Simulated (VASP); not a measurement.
# Zr8SeO14 (a cell with a defect) in VASP: further runs

Zr8SeO14 (a cell with a defect) is run at these levels: PBE; tasks: single point.

Program: VASP 6.6.1. These are calculated values, not measurements. Logs are shortened: lines on timing, memory, paths and dates and some standing lists are left out, and cuts for length are marked.

### 1 The cell of the first run

The cell holds a defect, 23 atoms: a = 7.242 Å, b = 7.242 Å, c = 7.357 Å, α = 119.48°, β = 119.48°, γ = 90.00°.

### 2 Single point, PBE

File INCAR:

```
PREC = Accurate ; ENCUT = 520
EDIFF = 1E-6 ; ISMEAR = 0
SIGMA = 0.02 ; LREAL = False
LASPH = True ; NELM = 120
ALGO = Normal ; ISIF = 2
LWAVE = False ; LCHARG = False
GGA = PE ; NBANDS = 110
GGA_COMPAT = False
```

File KPOINTS:

```
Automatic mesh
0
Gamma
  2 2 2
```

File POSCAR:

```
Zr8SeO14
1.0
    0.0000000000     -7.2420010012      0.0000000000
    7.2420010012      0.0000000000      0.0000000000
   -3.6210005006      3.6210005006      5.2824378385
Zr Se O
8 1 14
Direct
   -0.0196541810     -0.0039848929     -0.0034273948
    0.4852932199     -0.0169393812     -0.0133468679
    0.0136587580      0.4999162163      0.0162824443
    0.4443374012      0.4717821641     -0.1024509926
    0.4868442484      0.4510502737      0.5277993012
    0.9823441451      0.5316837545      0.5218395529
    0.4906846039      0.0269138864      0.5333626417
    0.9757469029      0.0099525046      0.4765241120
    0.5147311471      0.5981609892      0.3040912263
    0.9502496457      0.6588745134      0.3193103358
    0.4685126503      0.1380231903      0.3045970533
    0.8494235349      0.1794404737      0.2811607151
    0.6428897172      0.9189627251      0.7973644232
    0.1368027353      0.8904057794      0.8190019707
    0.6720605379      0.3740636169      0.8154384645
    0.1165710162      0.3965129824      0.7629337293
    0.3295704107      0.6263183675      0.6961145805
    0.8393150166      0.5988194685      0.7277282038
    0.3471357478      0.1077988574      0.7445020879
    0.8492510958      0.0893905270      0.6837108378
    0.1185609027      0.3334100859      0.1950268099
    0.6397649804      0.8141032607      0.1458474332
    0.1337706492      0.8565387073      0.2156523247
```

Potentials or basis: VASP PAW PBE potentials, release 64 (Zr_sv, Se, O).

Started as:

```
$ cat potpaw_PBE.64/Zr_sv/POTCAR potpaw_PBE.64/Se/POTCAR potpaw_PBE.64/O/POTCAR > POTCAR
$ mpirun -np 1 vasp_std > vasp.out
```

OUTCAR:

```text
PREC = Accurate
   ENCUT = 520
   EDIFF = 1E-6
   ISMEAR = 0
   LREAL = False
   LASPH = True
   NELM = 120
   ISIF = 2
   GGA = PE

 ion  position               nearest neighbor table
   1  0.980  0.996  0.997-  14 2.01  13 2.03  21 2.04  23 2.17  18 2.37  20 2.46  12 2.50  11 2.92
                             6 3.46   8 3.50   2 3.55   5 3.58   3 3.58   7 3.62   3 3.67   2 3.69
   2  0.485  0.983  0.987-  22 2.06  13 2.09  11 2.11  14 2.11  17 2.17  19 2.20  12 2.24   4 3.41
                             8 3.51   6 3.52   7 3.52   1 3.55   5 3.67   1 3.69   5 3.74   8 3.85
   3  0.014  0.500  0.016-  15 2.05  21 2.08  16 2.14  23 2.14  10 2.23  18 2.34  20 2.49   9 3.02
                             1 3.58   5 3.58   4 3.61   6 3.65   1 3.67   7 3.67   8 3.67   7 3.71
   4  0.444  0.472  0.898-  16 2.02  15 2.04  22 2.12  17 2.14  19 2.24   9 2.42   5 2.82   7 3.17
                             6 3.33   2 3.41   8 3.43   3 3.61   3 3.75   2 3.89
   5  0.487  0.451  0.528-  11 1.99  17 2.07  18 2.14  15 2.23  21 2.31   9 2.44  13 2.81   4 2.82
                             7 3.09   1 3.58   3 3.58   6 3.66   2 3.67   6 3.68   2 3.74   3 3.83
   6  0.982  0.532  0.522-  10 2.03  17 2.10  18 2.10  12 2.11  14 2.19  16 2.25  21 2.78   9 3.11
                             4 3.33   1 3.46   2 3.52   8 3.62   8 3.64   3 3.65   5 3.66   5 3.68
   7  0.491  0.027  0.533-  19 2.13  15 2.13  11 2.14  20 2.20  23 2.21  13 2.23   9 2.77   5 3.09
                             4 3.17   2 3.52   8 3.54   1 3.62   3 3.67   3 3.71   8 3.73   1 3.75
   8  0.976  0.010  0.477-  20 2.00  22 2.15  10 2.18  12 2.20  19 2.24  16 2.32  23 2.51  14 2.78
                             4 3.43   1 3.50   2 3.51   7 3.54   6 3.62   6 3.64   3 3.67   3 3.71
   9  0.515  0.598  0.304-   4 2.42   5 2.44   7 2.77   3 3.02   6 3.11
  10  0.950  0.659  0.319-   6 2.03   8 2.18   3 2.23
  11  0.469  0.138  0.305-   5 1.99   2 2.11   7 2.14   1 2.92
  12  0.849  0.179  0.281-   6 2.11   8 2.20   2 2.24   1 2.50
  13  0.643  0.919  0.797-   1 2.03   2 2.09   7 2.23   5 2.81
  14  0.137  0.890  0.819-   1 2.01   2 2.11   6 2.19   8 2.78
  15  0.672  0.374  0.815-   4 2.04   3 2.05   7 2.13   5 2.23
  16  0.117  0.397  0.763-   4 2.02   3 2.14   6 2.25   8 2.32
  17  0.330  0.626  0.696-   5 2.07   6 2.10   4 2.14   2 2.17
  18  0.839  0.599  0.728-   6 2.10   5 2.14   3 2.34   1 2.37
  19  0.347  0.108  0.745-   7 2.13   2 2.20   4 2.24   8 2.24
  20  0.849  0.089  0.684-   8 2.00   7 2.20   1 2.46   3 2.49
  21  0.119  0.333  0.195-   1 2.04   3 2.08   5 2.31   6 2.78
  22  0.640  0.814  0.146-   2 2.06   4 2.12   8 2.15
  23  0.134  0.857  0.216-   3 2.14   1 2.17   7 2.21   8 2.51

  LATTYP: Found a body centered tetragonal cell.
 ALAT       =     7.2420010012
 C/A-ratio  =     1.4588337775

  Lattice vectors:

 A1 = (  -3.6210005006,  -3.6210005006,  -5.2824378385)
 A2 = (   3.6210005006,   3.6210005006,  -5.2824378385)
 A3 = (   3.6210005006,  -3.6210005006,   5.2824378385)

Analysis of symmetry for initial positions (statically):
=====================================================================
 Subroutine PRICEL returns:
 Original cell was already a primitive cell.

 Routine SETGRP: Setting up the symmetry group for a
 body centered tetragonal supercell.

 Subroutine GETGRP returns: Found  1 space group operations
 (whereof  1 operations were pure point group operations)
 out of a pool of 16 trial point group operations.

The static configuration has the point symmetry C_1 .

Analysis of symmetry for dynamics (positions and initial velocities):
=====================================================================
 Subroutine PRICEL returns:
 Original cell was already a primitive cell.

 Routine SETGRP: Setting up the symmetry group for a
 body centered tetragonal supercell.

 Subroutine GETGRP returns: Found  1 space group operations
 (whereof  1 operations were pure point group operations)
 out of a pool of 16 trial point group operations.

The dynamic configuration has the point symmetry C_1 .

 Subroutine INISYM returns: Found  1 space group operations
 (whereof  1 operations are pure point group operations),
 and found     1 'primitive' translations

----------------------------------------------------------------------------------------

                                     Primitive cell

  volume of cell :     277.0458

  direct lattice vectors                    reciprocal lattice vectors
     0.000000000 -7.242001001  0.000000000     0.000000000 -0.138083383  0.094653267
     7.242001001  0.000000000  0.000000000     0.138083383  0.000000000  0.094653267
    -3.621000501  3.621000501  5.282437838     0.000000000  0.000000000  0.189306534

  length of vectors
[... 64 lines left out ...]
     0.000000000 -0.069041692  0.047326634     0.500000000  0.000000000  0.000000000
     0.069041692  0.000000000  0.047326634     0.000000000  0.500000000  0.000000000
     0.000000000  0.000000000  0.094653267     0.000000000  0.000000000  0.500000000

  Length of vectors
     0.083705229  0.083705229  0.094653267

  Shift w.r.t. Gamma in fractional coordinates (k-lattice)
     0.000000000  0.000000000  0.000000000

 Subroutine IBZKPT returns following result:
 ===========================================

 Found      8 irreducible k-points:

 Following reciprocal coordinates:
            Coordinates               Weight
  0.000000  0.000000  0.000000      1.000000
  0.500000  0.000000  0.000000      1.000000
  0.000000  0.500000  0.500000      1.000000
  0.500000  0.000000  0.500000      1.000000
  0.000000  0.500000  0.000000      1.000000
  0.500000  0.500000  0.000000      1.000000
  0.500000  0.500000  0.500000      1.000000
  0.000000  0.000000  0.500000      1.000000
   k-points           NKPTS =      8   k-points in BZ     NKDIM =      8   number of bands    NBANDS=    110
   number of dos      NEDOS =    301   number of ions     NIONS =     23
   total plane-waves  NPLWV = 163296
   dimension x,y,z NGX =    54 NGY =   54 NGZ =   56
   dimension x,y,z NGXF=   108 NGYF=  108 NGZF=  112
   ions per type =               8   1  14
   NGX,Y,Z   is equivalent  to a cutoff of  12.40, 12.40, 12.65 a.u.
   NGXF,Y,Z  is equivalent  to a cutoff of  24.79, 24.79, 25.31 a.u.
 SYSTEM =  unknown system
   PREC   = accura    normal or accurate (medium, high low for compatibility)
   ISTART =      0    job   : 0-new  1-cont  2-samecut
   ICHARG =      2    charge: 1-file 2-atom 10-const
   ISPIN  =      1    spin polarized calculation?
   LNONCOLLINEAR =      F non collinear calculations
   LSORBIT =      F    spin-orbit coupling
   LASPH  =      T    aspherical Exc in radial PAW
   ENCUT  =  520.0 eV  38.22 Ry    6.18 a.u.  13.47 13.47 13.68*2*pi/ulx,y,z
   NELM   =    120;   NELMIN=  2; NELMDL= -5     # of ELM steps
   EDIFF  = 0.1E-05   stopping-criterion for ELM
   LREAL  =      F    real-space projection
   EDIFFG = 0.1E-04   stopping-criterion for IOM
   NSW    =      0    number of steps for IOM
   IBRION =     -1    ionic relax: 0-MD 1-quasi-New 2-CG
   NFREE  =      0    steps in history (QN), initial steepest desc. (CG)
   ISIF   =      2    stress and relaxation
   ISYM   =      2    0-nonsym 1-usesym 2-fastsym
   POTIM  = 0.5000    time-step for ionic-motion
   TEBEG  =    0.0;   TEEND  =   0.0 temperature during run
   PSTRESS=    0.0 pullay stress
   NELECT =     186.0000    total number of electrons
   NUPDOWN=      -1.0000    fix difference up-down
   EMIN   =  10.00;   EMAX   =-10.00  energy-range for DOS
   EFERMI =   0.00;   METHOD = LEGACY
   ISMEAR =     0;   SIGMA  =   0.02  broadening in eV -4-tet -1-fermi 0-gaus
   EFERMI_NEDOS =   21; number of points for ismear=-14 and -15
   IALGO  =     38    algorithm
   IMIX   =      4    mixing-type and parameters
     AMIX     =   0.40;   BMIX     =  1.00
     AMIX_MAG =   1.60;   BMIX_MAG =  1.00
  volume/ion in A,a.u.               =      12.05        81.29
  Fermi-wavevector in a.u.,A,eV,Ry     =   1.433492  2.708907 27.958605  2.054900
  Thomas-Fermi vector in A             =   2.553004
   LORBIT       =      0    0 simple, 1 ext, 2 COOP (PROOUT), +10 PAW based schemes
   GGA     = PE    functional components
   LHFCALC =     F    Hartree Fock is set to
   AEXX    =    0.0000 exact exchange contribution
   IVDW    =     0    specifies the selected vdW correction
   LEPSILON=     F    determine dielectric tensor
   LRPA    =     F    only Hartree local field effects (RPA)
 non-spin polarized calculation
 Gauss-broadening in eV      SIGMA  =   0.02
  energy-cutoff  :      520.00
  volume of cell :      277.05
 maximum number of plane-waves:      7479
 NGX is ok and might be reduce to    54
   NGX = 27   NGY = 27   NGZ = 27

 number of electron     186.0000003 magnetization

 Free energy of the ion-electron system (eV)
  ---------------------------------------------------
  ext. energy  EPLUGINS =         0.00000000
  ---------------------------------------------------
  free energy    TOTEN  =      -210.23401802 eV

  energy without entropy =     -210.23401802  energy(sigma->0) =     -210.23401802

 E-fermi :   9.4734     XC(G=0): -11.5243

 val. band max:        9.3753039487   @ k =   0.5000   0.0000   0.5000
 cond. band min:       9.7869659036   @ k =   0.0000   0.5000   0.5000
 fundamental gap:      0.4116619548
 Fermi energy:         9.4734340957

 k-point     1 :       0.0000    0.0000    0.0000
  band No.  band energies     occupation
      1     -41.3592      2.00000
      2     -41.1910      2.00000
      3     -41.1754      2.00000
      4     -41.0078      2.00000
      5     -40.9265      2.00000
      6     -40.8079      2.00000
[... 853 lines left out ...]
    104      11.6705      0.00000
    105      11.7209      0.00000
 [bands above 105 left out]

------------------------ aborting loop because EDIFF is reached ----------------------------------------

  FORCE on cell =-STRESS in cart. coord.  units (eV):
  Direction    XX          YY          ZZ          XY          YZ          ZX
  --------------------------------------------------------------------------------------
  -------------------------------------------------------------------------------------
  Total       16.7607287     23.8977137     21.3426229     -6.3245859      7.2436527     -5.0704164
  in kB       96.9285962    138.2023346    123.4260463    -36.5755719     41.8906060    -29.3226122
  external PRESSURE =     119.5189924 kB  Pullay stress =       0.0000000 kB

 VOLUME and BASIS-vectors are now :
 -----------------------------------------------------------------------------
  energy-cutoff  :      520.00
  volume of cell :      277.05
      direct lattice vectors                 reciprocal lattice vectors
     0.000000000 -7.242001001  0.000000000     0.000000000 -0.138083383  0.094653267
     7.242001001  0.000000000  0.000000000     0.138083383  0.000000000  0.094653267
    -3.621000501  3.621000501  5.282437838     0.000000000  0.000000000  0.189306534

 POSITION                                       TOTAL-FORCE (eV/Angst)
 -----------------------------------------------------------------------------------
      3.60455     -3.49108      5.26433         0.002204      0.109333     -0.017985
      3.54665      0.05818      5.21193        -0.058430     -0.009397     -0.036289
      3.56143     -0.03996      0.08601         0.030237      0.010068      0.066248
      0.16662      0.03213      4.74125        -0.149149      0.083232     -0.075694
      1.35534     -1.61457      2.78807        -0.071618      0.068697     -0.194945
      1.96087     -5.22456      2.75658         0.015135      0.098779      0.065459
[... 15 lines left out ...]
      5.36762     -4.10506      0.77043        -0.076441     -0.467417     -0.198709
      5.42218     -0.18789      1.13917         0.059732      0.069702      0.019048
 -----------------------------------------------------------------------------------
    total drift:                               -0.000263     -0.000094     -0.000066

  FREE ENERGIE OF THE ION-ELECTRON SYSTEM (eV)
  ---------------------------------------------------
  free  energy   TOTEN  =      -210.2340180249 eV

  energy  without entropy=     -210.2340180249  energy(sigma->0) =     -210.23401802
```

Run time: 9.3 min. Hardware: 1 thread of Intel Xeon Platinum 8488C (Sapphire Rapids), shared host; peak memory 0.48 GiB.

Results:

* Free energy: -210.2340 eV
* Pressure: 12.0 GPa
* Largest force: 0.514 eV/Å
* Band gap on the k mesh: 0.41 eV

Forces on the atoms (eV/Å):
```
Zr   0.002  0.109 -0.018
Zr  -0.058 -0.009 -0.036
Zr   0.030  0.010  0.066
Zr  -0.149  0.083 -0.076
Zr  -0.072  0.069 -0.195
Zr   0.015  0.099  0.065
Zr   0.046  0.180  0.091
Zr   0.068  0.020 -0.092
Se   0.385  0.052  0.219
O   -0.068 -0.131  0.100
O   -0.109 -0.302 -0.024
O    0.129 -0.011 -0.042
O    0.047  0.061 -0.025
O   -0.112  0.007  0.059
O    0.064  0.001  0.081
O   -0.026  0.121 -0.024
O   -0.106 -0.003 -0.035
O    0.005  0.103 -0.019
O   -0.040  0.110  0.170
O   -0.027  0.065 -0.045
O   -0.008 -0.237 -0.040
O   -0.076 -0.467 -0.199
O    0.060  0.070  0.019
```

Levels at points of the mesh, in eV from the valence-band top:
```
           k point  band 91  band 92  band 93  band 94  band 95  band 96
(0.00, 0.00, 0.00)    -2.89    -2.47    -0.37     0.58     0.94     1.02
(0.50, 0.00, 0.00)    -3.01    -2.45    -0.45     0.56     1.06     1.22
(0.00, 0.50, 0.50)    -3.01    -2.50    -0.10     0.41     0.81     1.18
(0.50, 0.00, 0.50)    -2.92    -2.48     0.00     0.61     1.02     1.12
(0.00, 0.50, 0.00)    -2.99    -2.61    -0.46     0.50     0.90     1.13
(0.50, 0.50, 0.00)    -2.98    -2.49    -0.48     0.64     1.08     1.16
(0.50, 0.50, 0.50)    -2.89    -2.37    -0.13     0.66     0.87     1.21
(0.00, 0.00, 0.50)    -2.91    -2.33    -0.07     0.44     0.73     1.13
```

Caveat: the k points lie up to 0.53 Å⁻¹ apart; semilocal functionals underestimate gaps, and a narrow one can read as zero.

### 3 Single point, PBE

File INCAR:

```
PREC = Accurate ; ENCUT = 520
EDIFF = 1E-6 ; ISMEAR = 0
SIGMA = 0.02 ; LREAL = False
LASPH = True ; NELM = 120
ALGO = Normal ; ISIF = 2
LWAVE = False ; LCHARG = True
GGA = PE ; LELF = True
LVHAR = True ; NBANDS = 110
GGA_COMPAT = False
```

File KPOINTS:

```
regular mesh
0
Gamma
  2 2 2
```

File POSCAR:

```
Zr8SeO14
1.0
    0.0000000000     -7.2420010012      0.0000000000
    7.2420010012      0.0000000000      0.0000000000
   -3.6210005006      3.6210005006      5.2824378385
Zr Se O
8 1 14
Direct
    0.0242530445     -0.0099525570      0.0234757140
    0.5093153001     -0.0269138442     -0.0333626264
    0.0176558969      0.4683162875     -0.0218395376
    0.5131557937      0.5489497683     -0.0277992860
    0.5556625462      0.5282176452      0.6024508186
    0.9863412840      0.5000838257      0.4837175710
    0.5147068221      0.0169392853      0.5133468832
    1.0196542230      0.0039847970      0.5034274101
    0.4852688003      0.4018389582      0.1959085997
    0.8814391393      0.6665899561      0.3049732054
    0.3602350616      0.1858967814      0.3541525820
    0.8662293928      0.1434613348      0.2843476906
    0.6528642406      0.8922011310      0.7554979580
    0.1507490307      0.9106094614      0.8162892081
    0.6704294830      0.3736815262      0.8038852760
    0.1606849718      0.4011805199      0.7722718420
    0.3279394505      0.6259363714      0.6845615813
    0.8834289722      0.6034870059      0.7370663165
    0.3571102712      0.0810374013      0.7026356227
    0.8631971584      0.1095942524      0.6809978858
    0.0497503963      0.3411253906      0.1806896795
    0.5314873917      0.8619768517      0.1954029620
    0.1505765072      0.8205595684      0.2188393002
```

Potentials or basis: VASP PAW PBE potentials, release 64 (Zr_sv, Se, O).

Started as:

```
$ cat potpaw_PBE.64/Zr_sv/POTCAR potpaw_PBE.64/Se/POTCAR potpaw_PBE.64/O/POTCAR > POTCAR
$ mpirun -np 1 vasp_std > vasp.out
```

Wall time 8.7 min (1 thread of Intel Xeon Platinum 8488C (Sapphire Rapids), shared host); peak memory 0.49 GiB.

It converged, with:

```yaml
Free_energy: -210.2340 eV
Pressure: 12.0 GPa
Largest_force: 0.514 eV/Å
Band_gap_on_the_k_mesh: 0.41 eV
```

Forces on the atoms (eV/Å):
```
Zr  -0.068 -0.020  0.092
Zr  -0.046 -0.180 -0.091
Zr  -0.015 -0.099 -0.065
Zr   0.072 -0.069  0.195
Zr   0.149 -0.083  0.076
Zr  -0.030 -0.010 -0.066
Zr   0.058  0.009  0.036
Zr  -0.002 -0.109  0.018
Se  -0.385 -0.052 -0.219
O    0.008  0.237  0.040
O    0.076  0.467  0.199
O   -0.060 -0.070 -0.019
O    0.040 -0.110 -0.170
O    0.027 -0.065  0.045
O    0.106  0.003  0.035
O   -0.005 -0.103  0.019
O   -0.064 -0.001 -0.081
O    0.026 -0.121  0.024
O   -0.047 -0.061  0.025
O    0.112 -0.007 -0.059
O    0.068  0.131 -0.100
O    0.109  0.302  0.024
O   -0.129  0.011  0.042
```

Stress tensor (GPa, compression positive):
```
 9.69 -3.66 -2.93
-3.66 13.82  4.19
-2.93  4.19 12.34
```

Levels at points of the mesh, in eV from the valence-band top:
| k point | band 90 | band 91 | band 92 | band 93 | band 94 | band 95 | band 96 | band 97 |
| --- | --- | --- | --- | --- | --- | --- | --- | --- |
| (0.00, 0.00, 0.00) | -3.09 | -2.89 | -2.47 | -0.37 | 0.58 | 0.94 | 1.02 | 1.21 |
| (0.50, 0.00, 0.00) | -3.12 | -3.01 | -2.45 | -0.45 | 0.56 | 1.06 | 1.22 | 1.31 |
| (0.00, 0.50, 0.50) | -3.20 | -3.01 | -2.50 | -0.10 | 0.41 | 0.81 | 1.18 | 1.32 |
| (0.50, 0.00, 0.50) | -3.08 | -2.92 | -2.48 | 0.00 | 0.61 | 1.02 | 1.12 | 1.41 |
| (0.00, 0.50, 0.00) | -3.14 | -2.99 | -2.61 | -0.46 | 0.50 | 0.90 | 1.13 | 1.35 |
| (0.50, 0.50, 0.00) | -3.01 | -2.98 | -2.49 | -0.48 | 0.64 | 1.08 | 1.16 | 1.27 |
| (0.50, 0.50, 0.50) | -3.04 | -2.89 | -2.37 | -0.13 | 0.66 | 0.87 | 1.21 | 1.25 |
| (0.00, 0.00, 0.50) | -3.06 | -2.91 | -2.33 | -0.07 | 0.44 | 0.73 | 1.13 | 1.22 |

Caveat: the k points lie up to 0.53 Å⁻¹ apart; semilocal functionals underestimate gaps, and a narrow one can read as zero.
